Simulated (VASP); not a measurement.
## BAs: direct quasiparticle gap against volume ratio, fitted and tested on a withheld row

System: BAs, 1 As and 1 B in the cell, space group F-43m. From the study “G0W0 gap of BAs against strain”.

Method: GW series: G0W0 on PBE; plane waves and PAW (VASP 6.6.1). A straight line through gap against the logarithm of the volume has a slope of +0.69 eV for G0W0 and +0.86 eV for PBE, which is 24 % steeper; it misses the G0W0 points by up to 3 meV. A parabola through the other points puts the gap at ratio 1.03 at 1.891 eV, against 1.891 eV computed; left out in turn, the inner points are missed by up to 1 meV. Spin-orbit coupling is left out; with As in the cell it can split or shift band edges, by an amount that depends on which atoms form them and isn't tested here.

Computed values, one withheld:

| volume ratio | direct quasiparticle gap (eV) |
| --- | --- |
| 0.94 | 4.1908 |
| 0.97 | 4.1414 |
| 1 | ? |
| 1.03 | 4.0471 |
| 1.06 | 4.0034 |

Choose a law, fit it, and give the withheld direct quasiparticle gap (volume ratio = 1).

**Law.** While the same band edges bound the gap, it moves smoothly with the deformation; a parabola in u = ln(V/1) holds the slope and its change. In symbols, E_g = c0 + c1 u + c2 u², with direct quasiparticle gap in eV.

**Fit.** Least squares on 4 rows gives c0 = 4.09332, c1 = -1.56126 and c2 = 0.265598.

| volume ratio | u | computed | fit | computed − fit |
| --- | --- | --- | --- | --- |
| 0.94 | -0.061875 | 4.1908 | 4.19094 | -0.00014 |
| 0.97 | -0.030459 | 4.1414 | 4.14112 | 0.00028 |
| 1.03 | 0.029559 | 4.0471 | 4.04740 | -0.00030 |
| 1.06 | 0.058269 | 4.0034 | 4.00325 | 0.00015 |

The slope at u = 0 is -1.56 eV per unit of ln V, the volume deformation potential of the gap.

**Prediction.** At volume ratio = 1, u = 0, so the law predicts 4.09332 eV. The computed value is 4.0948 eV, 0.00148 above the prediction (under 0.1 % of it). The row lies between fitted rows, so this is an interpolation.

Measured cost of this study's runs, whether or not they are used above (VASP, PBE, BAs, 2 atoms, k-mesh 6×6×6, cutoff 340 eV), all on 8 MPI ranks of AMD EPYC 9R45 (Zen 5), shared host:

| run | bands | screening cutoff | runs | wall time |
| --- | --- | --- | --- | --- |
| SCF and bands | – | – | 1 | 2.4 s |
| empty bands | – | – | 5 | 1.8 to 2 s each |
| G0W0 | 120 | 150 eV | 5 | 37 to 53 s each |
| SCF | – | – | 3 | 1.2 to 1.6 s each |

Each time is that of one step. Some steps read the files of earlier runs, which need not all be listed here.

[Hosts, paths, dates, database ids (printed as entryN), source tags and the programs' standing remarks are cut or masked in the printed files.]

[Pressures printed for these runs are not shown converged in the cutoff: they can be off by several GPa and have the wrong sign.]

[In band tables of VASP the shares of atoms and orbitals are scaled to a sum of 1 inside the atoms' spheres.]
